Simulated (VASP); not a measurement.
# CaHN (I4mm) in VASP: single point with r2SCAN

Aim: the single point of CaHN with r2SCAN.

Program: VASP 6.6.1. These are calculated values, not measurements. Logs are shortened: lines on timing, memory, paths and dates and some standing lists are left out, and cuts for length are marked.

**1. The cell of the first run**

Symmetry: I4mm, No. 107, tetragonal system. The conventional cell has a = 3.528 Å, b = 3.528 Å, c = 5.678 Å, α = 90.00°, β = 90.00°, γ = 90.00°. Within 3.1 Å of Ca (site symmetry 4mm) lie 5 N at 2.31 to 2.55 Å and 5 H at 2.34 to 2.54 Å. Within 1.4 Å of H (site symmetry 4mm) lie 1 N at 1.03 Å. Within 1.4 Å of N (site symmetry 4mm) lie 1 H at 1.03 Å.

**2. Single point, r2SCAN, collinear spin, zero start**

POSCAR reads:

```
CaHN
1.0
   -1.7640410000      1.7640410000      2.8390340000
    1.7640410000     -1.7640410000      2.8390340000
    1.7640410000      1.7640410000     -2.8390340000
Ca H N
1 1 1
Direct
    0.0517160000      0.0517160000      0.0000000000
    0.6399350000      0.6399350000      0.0000000000
    0.4583500000      0.4583500000      0.0000000000
```

INCAR.step1 reads:

```
ALGO = Normal
EDIFF = 1E-4
ENCUT = 520
GGA = PE
ISMEAR = 0
ISPIN = 2
LASPH = T
LCHARG = F
LREAL = F
LWAVE = T
MAGMOM = 0 0 0
NBANDS = 19
NELM = 150
PREC = Accurate
SIGMA = 0.01
```

INCAR.step2 reads:

```
ALGO = Normal
EDIFF = 1E-6
ENCUT = 520
ISIF = 2
ISMEAR = 0
ISPIN = 2
ISTART = 1
LASPH = T
LCHARG = F
LMIXTAU = T
LORBIT = 11
LREAL = F
LWAVE = F
MAGMOM = 0 0 0
METAGGA = R2SCAN
NBANDS = 19
NELM = 150
PREC = Accurate
SIGMA = 0.01
```

KPOINTS reads:

```
k-points
0
Gamma
  7 7 7
```

Potentials or basis: VASP PAW PBE potentials, release 64 (Ca_sv, H, N).

The run is started by

```bash
$ cat potpaw_PBE.64/Ca_sv/POTCAR potpaw_PBE.64/H/POTCAR potpaw_PBE.64/N/POTCAR > POTCAR
$ cp INCAR.step1 INCAR
$ mpirun -np 1 vasp_std > vasp.out
$ cp INCAR.step2 INCAR
$ mpirun -np 1 vasp_std > vasp.out
```

OUTCAR:

```text
EDIFF = 1E-6
   ENCUT = 520
   ISIF = 2
   ISMEAR = 0
   ISPIN = 2
   ISTART = 1
   LASPH = T
   LORBIT = 11
   LREAL = F
   METAGGA = R2SCAN
   NELM = 150
   PREC = Accurate

 ion  position               nearest neighbor table
   1  0.052  0.052  0.000-   3 2.31
   2  0.640  0.640  0.000-   3 1.03
   3  0.458  0.458  0.000-   2 1.03   1 2.31

  LATTYP: Found a body centered tetragonal cell.
 ALAT       =     3.5280820000
 C/A-ratio  =     1.6093922987

  Lattice vectors:

 A1 = (  -1.7640410000,   1.7640410000,   2.8390340000)
 A2 = (   1.7640410000,  -1.7640410000,   2.8390340000)
 A3 = (   1.7640410000,   1.7640410000,  -2.8390340000)

Analysis of symmetry for initial positions (statically):
=====================================================================
 Subroutine PRICEL returns:
 Original cell was already a primitive cell.

 Routine SETGRP: Setting up the symmetry group for a
 body centered tetragonal supercell.

 Subroutine GETGRP returns: Found  8 space group operations
 (whereof  8 operations were pure point group operations)
 out of a pool of 16 trial point group operations.

The static configuration has the point symmetry C_4v.

Analysis of symmetry for dynamics (positions and initial velocities):
=====================================================================
 Subroutine PRICEL returns:
 Original cell was already a primitive cell.

 Routine SETGRP: Setting up the symmetry group for a
 body centered tetragonal supercell.

 Subroutine GETGRP returns: Found  8 space group operations
 (whereof  8 operations were pure point group operations)
 out of a pool of 16 trial point group operations.

The dynamic configuration has the point symmetry C_4v.

Analysis of structural, dynamic, and magnetic symmetry:
=====================================================================
 Subroutine PRICEL returns:
 Original cell was already a primitive cell.

 Routine SETGRP: Setting up the symmetry group for a
 body centered tetragonal supercell.

 Subroutine GETGRP returns: Found  8 space group operations
 (whereof  8 operations were pure point group operations)
 out of a pool of 16 trial point group operations.

The overall configuration has the point symmetry C_4v.

 Subroutine INISYM returns: Found  8 space group operations
 (whereof  8 operations are pure point group operations),
 and found     1 'primitive' translations

----------------------------------------------------------------------------------------

                                     Primitive cell

  volume of cell :      35.3385

  direct lattice vectors                    reciprocal lattice vectors
    -1.764041000  1.764041000  2.839034000     0.000000000  0.283440124  0.176116242
     1.764041000 -1.764041000  2.839034000     0.283440124  0.000000000  0.176116242
     1.764041000  1.764041000 -2.839034000     0.283440124  0.283440124  0.000000000

  length of vectors
     3.779390871  3.779390871  3.779390871     0.333699318  0.333699318  0.400844868

  position of ions in fractional coordinates (direct lattice)
     0.051716000  0.051716000  0.000000000
     0.639935000  0.639935000  0.000000000
     0.458350000  0.458350000  0.000000000

  ion indices of the primitive-cell ions
   primitive index   ion index
                 1           1
                 2           2
                 3           3

----------------------------------------------------------------------------------------

 KPOINTS: k-points

Automatic generation of k-mesh.
 Grid dimensions read from file:
 generate k-points for:    7    7    7

 Generating k-lattice:

  Cartesian coordinates                     Fractional coordinates (reciprocal lattice)
     0.000000000  0.040491446  0.025159463     0.142857143  0.000000000  0.000000000
     0.040491446  0.000000000  0.025159463     0.000000000  0.142857143  0.000000000
     0.040491446  0.040491446  0.000000000     0.000000000  0.000000000  0.142857143

  Length of vectors
     0.047671331  0.047671331  0.057263553

  Shift w.r.t. Gamma in fractional coordinates (k-lattice)
     0.000000000  0.000000000  0.000000000

 Subroutine IBZKPT returns following result:
 ===========================================

 Found     40 irreducible k-points:

 Following reciprocal coordinates:
            Coordinates               Weight
  0.000000  0.000000  0.000000      1.000000
  0.142857 -0.000000  0.000000      8.000000
  0.285714 -0.000000  0.000000      8.000000
  0.428571 -0.000000  0.000000      8.000000
  0.142857  0.142857  0.000000      8.000000
  0.285714  0.142857  0.000000     16.000000
[... 16 lines left out ...]
 -0.142857  0.285714  0.142857      8.000000
 -0.428571  0.428571  0.142857      8.000000
 [... further k-points ...]
   k-points           NKPTS =     40   k-points in BZ     NKDIM =     40   number of bands    NBANDS=     19
   number of dos      NEDOS =    301   number of ions     NIONS =      3
   total plane-waves  NPLWV =  21952
   dimension x,y,z NGX =    28 NGY =   28 NGZ =   28
   dimension x,y,z NGXF=    56 NGYF=   56 NGZF=   56
   ions per type =               1   1   1
   NGX,Y,Z   is equivalent  to a cutoff of  12.32, 12.32, 12.32 a.u.
   NGXF,Y,Z  is equivalent  to a cutoff of  24.63, 24.63, 24.63 a.u.
 SYSTEM =  unknown system
   PREC   = accura    normal or accurate (medium, high low for compatibility)
   ISTART =      1    job   : 0-new  1-cont  2-samecut
   ICHARG =      0    charge: 1-file 2-atom 10-const
   ISPIN  =      2    spin polarized calculation?
   LNONCOLLINEAR =      F non collinear calculations
   LSORBIT =      F    spin-orbit coupling
   LASPH  =      T    aspherical Exc in radial PAW
   ENCUT  =  520.0 eV  38.22 Ry    6.18 a.u.   7.03  7.03  7.03*2*pi/ulx,y,z
   NELM   =    150;   NELMIN=  2; NELMDL=  0     # of ELM steps
   EDIFF  = 0.1E-05   stopping-criterion for ELM
   LREAL  =      F    real-space projection
   EDIFFG = 0.1E-04   stopping-criterion for IOM
   NSW    =      0    number of steps for IOM
   IBRION =     -1    ionic relax: 0-MD 1-quasi-New 2-CG
   NFREE  =      0    steps in history (QN), initial steepest desc. (CG)
   ISIF   =      2    stress and relaxation
   ISYM   =      2    0-nonsym 1-usesym 2-fastsym
   POTIM  = 0.5000    time-step for ionic-motion
   TEBEG  =    0.0;   TEEND  =   0.0 temperature during run
   PSTRESS=    0.0 pullay stress
   NELECT =      16.0000    total number of electrons
   NUPDOWN=      -1.0000    fix difference up-down
   EMIN   =  10.00;   EMAX   =-10.00  energy-range for DOS
   EFERMI =   0.00;   METHOD = LEGACY
   ISMEAR =     0;   SIGMA  =   0.01  broadening in eV -4-tet -1-fermi 0-gaus
   EFERMI_NEDOS =   21; number of points for ismear=-14 and -15
   IALGO  =     38    algorithm
   IMIX   =      4    mixing-type and parameters
     AMIX     =   0.40;   BMIX     =  1.00
     AMIX_MAG =   1.60;   BMIX_MAG =  1.00
  volume/ion in A,a.u.               =      11.78        79.49
  Fermi-wavevector in a.u.,A,eV,Ry     =   1.257088  2.375551 21.500865  1.580269
  Thomas-Fermi vector in A             =   2.390764
   LORBIT       =     11    0 simple, 1 ext, 2 COOP (PROOUT), +10 PAW based schemes
   METAGGA = R2SCAN    functional components
   LHFCALC =     F    Hartree Fock is set to
   AEXX    =    0.0000 exact exchange contribution
   IVDW    =     0    specifies the selected vdW correction
   LEPSILON=     F    determine dielectric tensor
   LRPA    =     F    only Hartree local field effects (RPA)
 spin polarized calculation
 Gauss-broadening in eV      SIGMA  =   0.01
  energy-cutoff  :      520.00
  volume of cell :       35.34
 maximum number of plane-waves:       967
   NGX = 15   NGY = 15   NGZ = 15

 number of electron      15.9999997 magnetization      -0.0000000

 number of electron      15.9999997 magnetization       0.0000000

 Free energy of the ion-electron system (eV)
  ---------------------------------------------------
  ext. energy  EPLUGINS =         0.00000000
  ---------------------------------------------------
  free energy    TOTEN  =       -22.29901285 eV

  energy without entropy =      -22.29901285  energy(sigma->0) =      -22.29901285

 E-fermi :   2.6689     XC(G=0): -10.3734

 val. band max:        2.4650957387   @ k =   0.0000   0.0000   0.0000
 cond. band min:       5.1646369124   @ k =   0.0000   0.0000   0.0000
 fundamental gap:      2.6995411736
 Fermi energy:         2.6688665026

 spin component 1

 k-point     1 :       0.0000    0.0000    0.0000
  band No.  band energies     occupation
      1     -38.1238      1.00000
      2     -18.2716      1.00000
      3     -18.1209      1.00000
      4     -18.1209      1.00000
      5     -12.5809      1.00000
      6      -1.3584      1.00000
[... 11 lines left out ...]
     18      19.2335      0.00000
     19      22.2850      0.00000
[... 485 lines left out ...]
 k-point    24 :      -0.4286    0.4286    0.1429
  band No.  band energies     occupation
      1     -38.0711      1.00000
      2     -18.4456      1.00000
      3     -18.3959      1.00000
      4     -18.2724      1.00000
      5     -12.0089      1.00000
      6      -1.8952      1.00000
[... 11 lines left out ...]
     18      19.4328      0.00000
     19      21.0471      0.00000

 [... further k-points ...]

 spin component 2

 k-point     1 :       0.0000    0.0000    0.0000
  band No.  band energies     occupation
      1     -38.1238      1.00000
      2     -18.2716      1.00000
      3     -18.1209      1.00000
      4     -18.1209      1.00000
      5     -12.5809      1.00000
      6      -1.3584      1.00000
[... 11 lines left out ...]
     18      19.2335      0.00000
     19      22.2850      0.00000
[... 485 lines left out ...]
 k-point    24 :      -0.4286    0.4286    0.1429
  band No.  band energies     occupation
      1     -38.0711      1.00000
      2     -18.4456      1.00000
      3     -18.3959      1.00000
      4     -18.2724      1.00000
      5     -12.0089      1.00000
      6      -1.8952      1.00000
[... 11 lines left out ...]
     18      19.4328      0.00000
     19      21.0471      0.00000

 [... further k-points ...]

------------------------ aborting loop because EDIFF is reached ----------------------------------------

  FORCE on cell =-STRESS in cart. coord.  units (eV):
  Direction    XX          YY          ZZ          XY          YZ          ZX
  --------------------------------------------------------------------------------------
  -------------------------------------------------------------------------------------
  Total        0.0046836      0.0046836     -0.0453402      0.0000000      0.0000000      0.0000000
  in kB        0.2123454      0.2123454     -2.0556347      0.0000000      0.0000000      0.0000000
  external PRESSURE =      -0.5436479 kB  Pullay stress =       0.0000000 kB

 VOLUME and BASIS-vectors are now :
 -----------------------------------------------------------------------------
  energy-cutoff  :      520.00
  volume of cell :       35.34
      direct lattice vectors                 reciprocal lattice vectors
    -1.764041000  1.764041000  2.839034000     0.000000000  0.283440124  0.176116242
     1.764041000 -1.764041000  2.839034000     0.283440124  0.000000000  0.176116242
     1.764041000  1.764041000 -2.839034000     0.283440124  0.283440124  0.000000000

 POSITION                                       TOTAL-FORCE (eV/Angst)
 -----------------------------------------------------------------------------------
      0.00000      0.00000      0.29365        -0.000000     -0.000000      0.006973
      0.00000      0.00000      3.63359        -0.000000     -0.000000     -0.002878
      0.00000      0.00000      2.60254         0.000000      0.000000     -0.004095
 -----------------------------------------------------------------------------------
    total drift:                               -0.000000     -0.000000     -0.003815

  FREE ENERGIE OF THE ION-ELECTRON SYSTEM (eV)
  ---------------------------------------------------
  free  energy   TOTEN  =       -22.2990128476 eV

  energy  without entropy=      -22.2990128476  energy(sigma->0) =      -22.29901285

 total charge

# of ion       s       p       d       tot
------------------------------------------
    1        2.037   5.868   0.275   8.179
    2        0.653   0.087   0.000   0.739
    3        1.249   2.516   0.000   3.764
--------------------------------------------------
tot          3.938   8.470   0.275  12.683

 magnetization (x)

# of ion       s       p       d       tot
------------------------------------------
    1       -0.000  -0.000   0.000  -0.000
    2        0.000  -0.000   0.000   0.000
    3        0.000  -0.000   0.000  -0.000
--------------------------------------------------
tot         -0.000  -0.000   0.000  -0.000
```

Wall time 2.8 min (1 thread of AMD EPYC 7R13 (Zen 3), shared host); peak memory 0.18 GiB.

Results:

```yaml
Free_energy: -22.2990 eV
Pressure: -0.1 GPa
Largest_force: 0.007 eV/Å
Band_gap_on_the_k_mesh: 2.70 eV
Net_moment: 0.00 μB per cell
Valence_electrons_inside_the_program's_atomic_spheres: Ca 8.18; H 0.74; N 3.76
```

Forces in eV/Å, atoms in the order of the input:
```
Ca   0.000  0.000  0.007
H    0.000  0.000 -0.003
N    0.000  0.000 -0.004
```

Caveat: the PAW data sets were made with another functional, which shifts forces and pressure a little.
